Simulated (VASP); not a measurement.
# NiBi (Cmcm) in VASP: further runs, part 2 of 2

VASP 6.6.1. The steps go on from the part before.

## 3. Single point, PBEsol (16.61 Å³/atom)

This run uses another cell than the first one, of 16.61 Å³/atom.

INCAR reads:

```
  PREC = Accurate
  ENCUT = 520
  EDIFF = 1E-6
  ISMEAR = 0
  SIGMA = 0.1
  LREAL = F
  LASPH = T
  NELM = 80
  ALGO = Fast
  ISIF = 2
  LWAVE = F
  LCHARG = F
  GGA = PS
  NBANDS = 33
```

KPOINTS reads:

```
Automatic mesh
0
Gamma
  12 12 10
```

POSCAR reads:

```
NiBi
1.0
    1.7826505574     -4.8355540072      0.0000000000
    1.7826505574      4.8355540072      0.0000000000
    0.0000000000      0.0000000000      3.8537931463
Ni Bi
2 2
Direct
    0.5788906405      0.4211093595      0.2500000000
    0.4211093595      0.5788906405      0.7500000000
    0.8584736171      0.1415263829      0.2500000000
    0.1415263829      0.8584736171      0.7500000000
```

Potentials or basis: VASP PAW PBE potentials, release 64 (Ni, Bi_d).

Started as:

```console
> cat potpaw_PBE.64/Ni/POTCAR potpaw_PBE.64/Bi_d/POTCAR > POTCAR
> mpirun -np 1 vasp_std > vasp.out
```

OUTCAR:

```text
PREC = Accurate
   ENCUT = 520
   EDIFF = 1E-6
   ISMEAR = 0
   LREAL = F
   LASPH = T
   NELM = 80
   ISIF = 2
   GGA = PS

 ion  position               nearest neighbor table
   1  0.579  0.421  0.250-   2 2.46   2 2.46   4 2.69   4 2.69   4 2.69   4 2.69   3 2.70   3 2.78
                             3 2.78
   2  0.421  0.579  0.750-   1 2.46   1 2.46   3 2.69   3 2.69   3 2.69   3 2.69   4 2.70   4 2.78
                             4 2.78
   3  0.858  0.142  0.250-   2 2.69   2 2.69   2 2.69   2 2.69   1 2.70   1 2.78   1 2.78   4 3.35
                             4 3.35   4 3.36   4 3.36   4 3.36   4 3.36
   4  0.142  0.858  0.750-   1 2.69   1 2.69   1 2.69   1 2.69   2 2.70   2 2.78   2 2.78   3 3.35
                             3 3.35   3 3.36   3 3.36   3 3.36   3 3.36

  LATTYP: Found a base centered orthorhombic cell.
 ALAT       =     3.5653011148
 B/A-ratio  =     2.7125641574
 C/A-ratio  =     1.0809165964

  Lattice vectors:

 A1 = (   1.7826505574,  -4.8355540072,   0.0000000000)
 A2 = (   1.7826505574,   4.8355540072,   0.0000000000)
 A3 = (   0.0000000000,   0.0000000000,   3.8537931463)

Analysis of symmetry for initial positions (statically):
=====================================================================
 Subroutine PRICEL returns:
 Original cell was already a primitive cell.

 Routine SETGRP: Setting up the symmetry group for a
 base centered orthorhombic supercell.

 Subroutine GETGRP returns: Found  8 space group operations
 (whereof  4 operations were pure point group operations)
 out of a pool of  8 trial point group operations.

The static configuration has the point symmetry C_2h.
 The point group associated with its full space group is D_2h.

Analysis of symmetry for dynamics (positions and initial velocities):
=====================================================================
 Subroutine PRICEL returns:
 Original cell was already a primitive cell.

 Routine SETGRP: Setting up the symmetry group for a
 base centered orthorhombic supercell.

 Subroutine GETGRP returns: Found  8 space group operations
 (whereof  4 operations were pure point group operations)
 out of a pool of  8 trial point group operations.

The dynamic configuration has the point symmetry C_2h.
 The point group associated with its full space group is D_2h.

 Subroutine INISYM returns: Found  8 space group operations
 (whereof  4 operations are pure point group operations),
 and found     1 'primitive' translations

----------------------------------------------------------------------------------------

                                     Primitive cell

  volume of cell :      66.4402

  direct lattice vectors                    reciprocal lattice vectors
     1.782650557 -4.835554007  0.000000000     0.280481218 -0.103400768  0.000000000
     1.782650557  4.835554007  0.000000000     0.280481218  0.103400768  0.000000000
     0.000000000  0.000000000  3.853793146     0.000000000  0.000000000  0.259484607

  length of vectors
     5.153680778  5.153680778  3.853793146     0.298933827  0.298933827  0.259484607

  position of ions in fractional coordinates (direct lattice)
     0.578890640  0.421109360  0.250000000
     0.421109360  0.578890640  0.750000000
[... 35 lines left out ...]

 Following reciprocal coordinates:
            Coordinates               Weight
  0.000000  0.000000  0.000000      1.000000
  0.083333 -0.000000  0.000000      4.000000
  0.166667  0.000000  0.000000      4.000000
  0.250000 -0.000000  0.000000      4.000000
  0.333333  0.000000  0.000000      4.000000
  0.416667 -0.000000  0.000000      4.000000
[... 16 lines left out ...]
  0.500000  0.166667  0.000000      4.000000
 -0.416667  0.166667  0.000000      4.000000
 [... further k-points ...]
   k-points           NKPTS =    258   k-points in BZ     NKDIM =    258   number of bands    NBANDS=     33
   number of dos      NEDOS =    301   number of ions     NIONS =      4
   total plane-waves  NPLWV =  48000
   dimension x,y,z NGX =    40 NGY =   40 NGZ =   30
   dimension x,y,z NGXF=    80 NGYF=   80 NGZF=   60
   ions per type =               2   2
   NGX,Y,Z   is equivalent  to a cutoff of  12.90, 12.90, 12.94 a.u.
   NGXF,Y,Z  is equivalent  to a cutoff of  25.81, 25.81, 25.88 a.u.
 SYSTEM =  unknown system
   PREC   = accura    normal or accurate (medium, high low for compatibility)
   ISTART =      0    job   : 0-new  1-cont  2-samecut
   ICHARG =      2    charge: 1-file 2-atom 10-const
   ISPIN  =      1    spin polarized calculation?
   LNONCOLLINEAR =      F non collinear calculations
   LSORBIT =      F    spin-orbit coupling
   LASPH  =      T    aspherical Exc in radial PAW
   ENCUT  =  520.0 eV  38.22 Ry    6.18 a.u.   9.58  9.58  7.17*2*pi/ulx,y,z
   NELM   =     80;   NELMIN=  2; NELMDL= -5     # of ELM steps
   EDIFF  = 0.1E-05   stopping-criterion for ELM
   LREAL  =      F    real-space projection
   EDIFFG = 0.1E-04   stopping-criterion for IOM
   NSW    =      0    number of steps for IOM
   IBRION =     -1    ionic relax: 0-MD 1-quasi-New 2-CG
   NFREE  =      0    steps in history (QN), initial steepest desc. (CG)
   ISIF   =      2    stress and relaxation
   ISYM   =      2    0-nonsym 1-usesym 2-fastsym
   POTIM  = 0.5000    time-step for ionic-motion
   TEBEG  =    0.0;   TEEND  =   0.0 temperature during run
   PSTRESS=    0.0 pullay stress
   NELECT =      50.0000    total number of electrons
   NUPDOWN=      -1.0000    fix difference up-down
   EMIN   =  10.00;   EMAX   =-10.00  energy-range for DOS
   EFERMI =   0.00;   METHOD = LEGACY
   ISMEAR =     0;   SIGMA  =   0.10  broadening in eV -4-tet -1-fermi 0-gaus
   EFERMI_NEDOS =   21; number of points for ismear=-14 and -15
   IALGO  =     68    algorithm
   IMIX   =      4    mixing-type and parameters
     AMIX     =   0.40;   BMIX     =  1.00
     AMIX_MAG =   1.60;   BMIX_MAG =  1.00
  volume/ion in A,a.u.               =      16.61       112.09
  Fermi-wavevector in a.u.,A,eV,Ry     =   1.489091  2.813974 30.169446  2.217392
  Thomas-Fermi vector in A             =   2.602043
   LORBIT       =      0    0 simple, 1 ext, 2 COOP (PROOUT), +10 PAW based schemes
   GGA     = PS    functional components
   LHFCALC =     F    Hartree Fock is set to
   AEXX    =    0.0000 exact exchange contribution
   IVDW    =     0    specifies the selected vdW correction
   LEPSILON=     F    determine dielectric tensor
   LRPA    =     F    only Hartree local field effects (RPA)
 non-spin polarized calculation
 RMM-DIIS sequential band-by-band and
 Gauss-broadening in eV      SIGMA  =   0.10
  energy-cutoff  :      520.00
  volume of cell :       66.44
 maximum number of plane-waves:      1822
 NGX is ok and might be reduce to    40
   NGX = 19   NGY = 19   NGZ = 15

 number of electron      50.0000003 magnetization

 Free energy of the ion-electron system (eV)
  ---------------------------------------------------
  ext. energy  EPLUGINS =         0.00000000
  ---------------------------------------------------
  free energy    TOTEN  =       -20.61661232 eV

  energy without entropy =      -20.60890062  energy(sigma->0) =      -20.61275647

 E-fermi :  11.3906     XC(G=0): -12.5165

 val. band max:       11.3807036319   @ k =  -0.2500   0.2500   0.1000
 cond. band min:      11.3963826557   @ k =   0.4167   0.4167   0.4000
 fundamental gap:      0.0156790238
 Fermi energy:        11.3905738387

 k-point     1 :       0.0000    0.0000    0.0000
  band No.  band energies     occupation
      1     -11.6862      2.00000
      2     -11.6657      2.00000
      3     -11.6181      2.00000
      4     -11.6004      2.00000
      5     -11.5646      2.00000
      6     -11.5608      2.00000
[... 853 lines left out ...]
     32      19.0023      0.00000
     33      20.3844      0.00000

 [... further k-points ...]

------------------------ aborting loop because EDIFF is reached ----------------------------------------

  FORCE on cell =-STRESS in cart. coord.  units (eV):
  Direction    XX          YY          ZZ          XY          YZ          ZX
  --------------------------------------------------------------------------------------
  -------------------------------------------------------------------------------------
  Total        5.1782744      5.2011910      5.2319314      0.0000000      0.0000000      0.0000000
  in kB      124.8719193    125.4245442    126.1658369      0.0000000      0.0000000      0.0000000
  external PRESSURE =     125.4874335 kB  Pullay stress =       0.0000000 kB

 VOLUME and BASIS-vectors are now :
 -----------------------------------------------------------------------------
  energy-cutoff  :      520.00
  volume of cell :       66.44
      direct lattice vectors                 reciprocal lattice vectors
     1.782650557 -4.835554007  0.000000000     0.280481218 -0.103400768  0.000000000
     1.782650557  4.835554007  0.000000000     0.280481218  0.103400768  0.000000000
     0.000000000  0.000000000  3.853793146     0.000000000  0.000000000  0.259484607

 POSITION                                       TOTAL-FORCE (eV/Angst)
 -----------------------------------------------------------------------------------
      1.78265     -0.76296      0.96345         0.000000     -0.003786      0.000000
      1.78265      0.76296      2.89034         0.000000      0.003786     -0.000000
      1.78265     -3.46684      0.96345         0.000000     -0.004995     -0.000000
      1.78265      3.46684      2.89034         0.000000      0.004995     -0.000000
 -----------------------------------------------------------------------------------
    total drift:                                0.000000      0.000000     -0.000000

  FREE ENERGIE OF THE ION-ELECTRON SYSTEM (eV)
  ---------------------------------------------------
  free  energy   TOTEN  =       -20.6166123242 eV

  energy  without entropy=      -20.6089006157  energy(sigma->0) =      -20.61275647
```

Wall time 7.9 min (1 thread of Intel Xeon 8259CL, shared host); peak memory 0.58 GiB.

What came out:

| Item | Value |
| --- | --- |
| Free energy | -20.6166 eV |
| Pressure | 12.5 GPa |
| Largest force | 0.005 eV/Å |
| Band gap on the k mesh | zero (bands 25 and 26 overlap by 3.96 eV) |

Forces on the atoms (eV/Å):
```
Ni   0.000 -0.004  0.000
Ni   0.000  0.004  0.000
Bi   0.000 -0.005  0.000
Bi   0.000  0.005  0.000
```

Stress tensor (GPa, compression positive):
```
12.49  0.00  0.00
 0.00 12.54  0.00
 0.00  0.00 12.62
```

Caveat: the cell stands under pressure; the PAW data sets were made with another functional, which shifts forces and pressure a little; spin-orbit coupling is left out, which moves the levels of the heavy elements. Spin polarisation is off, so any magnetic state and its effect on volume and gap are missing.
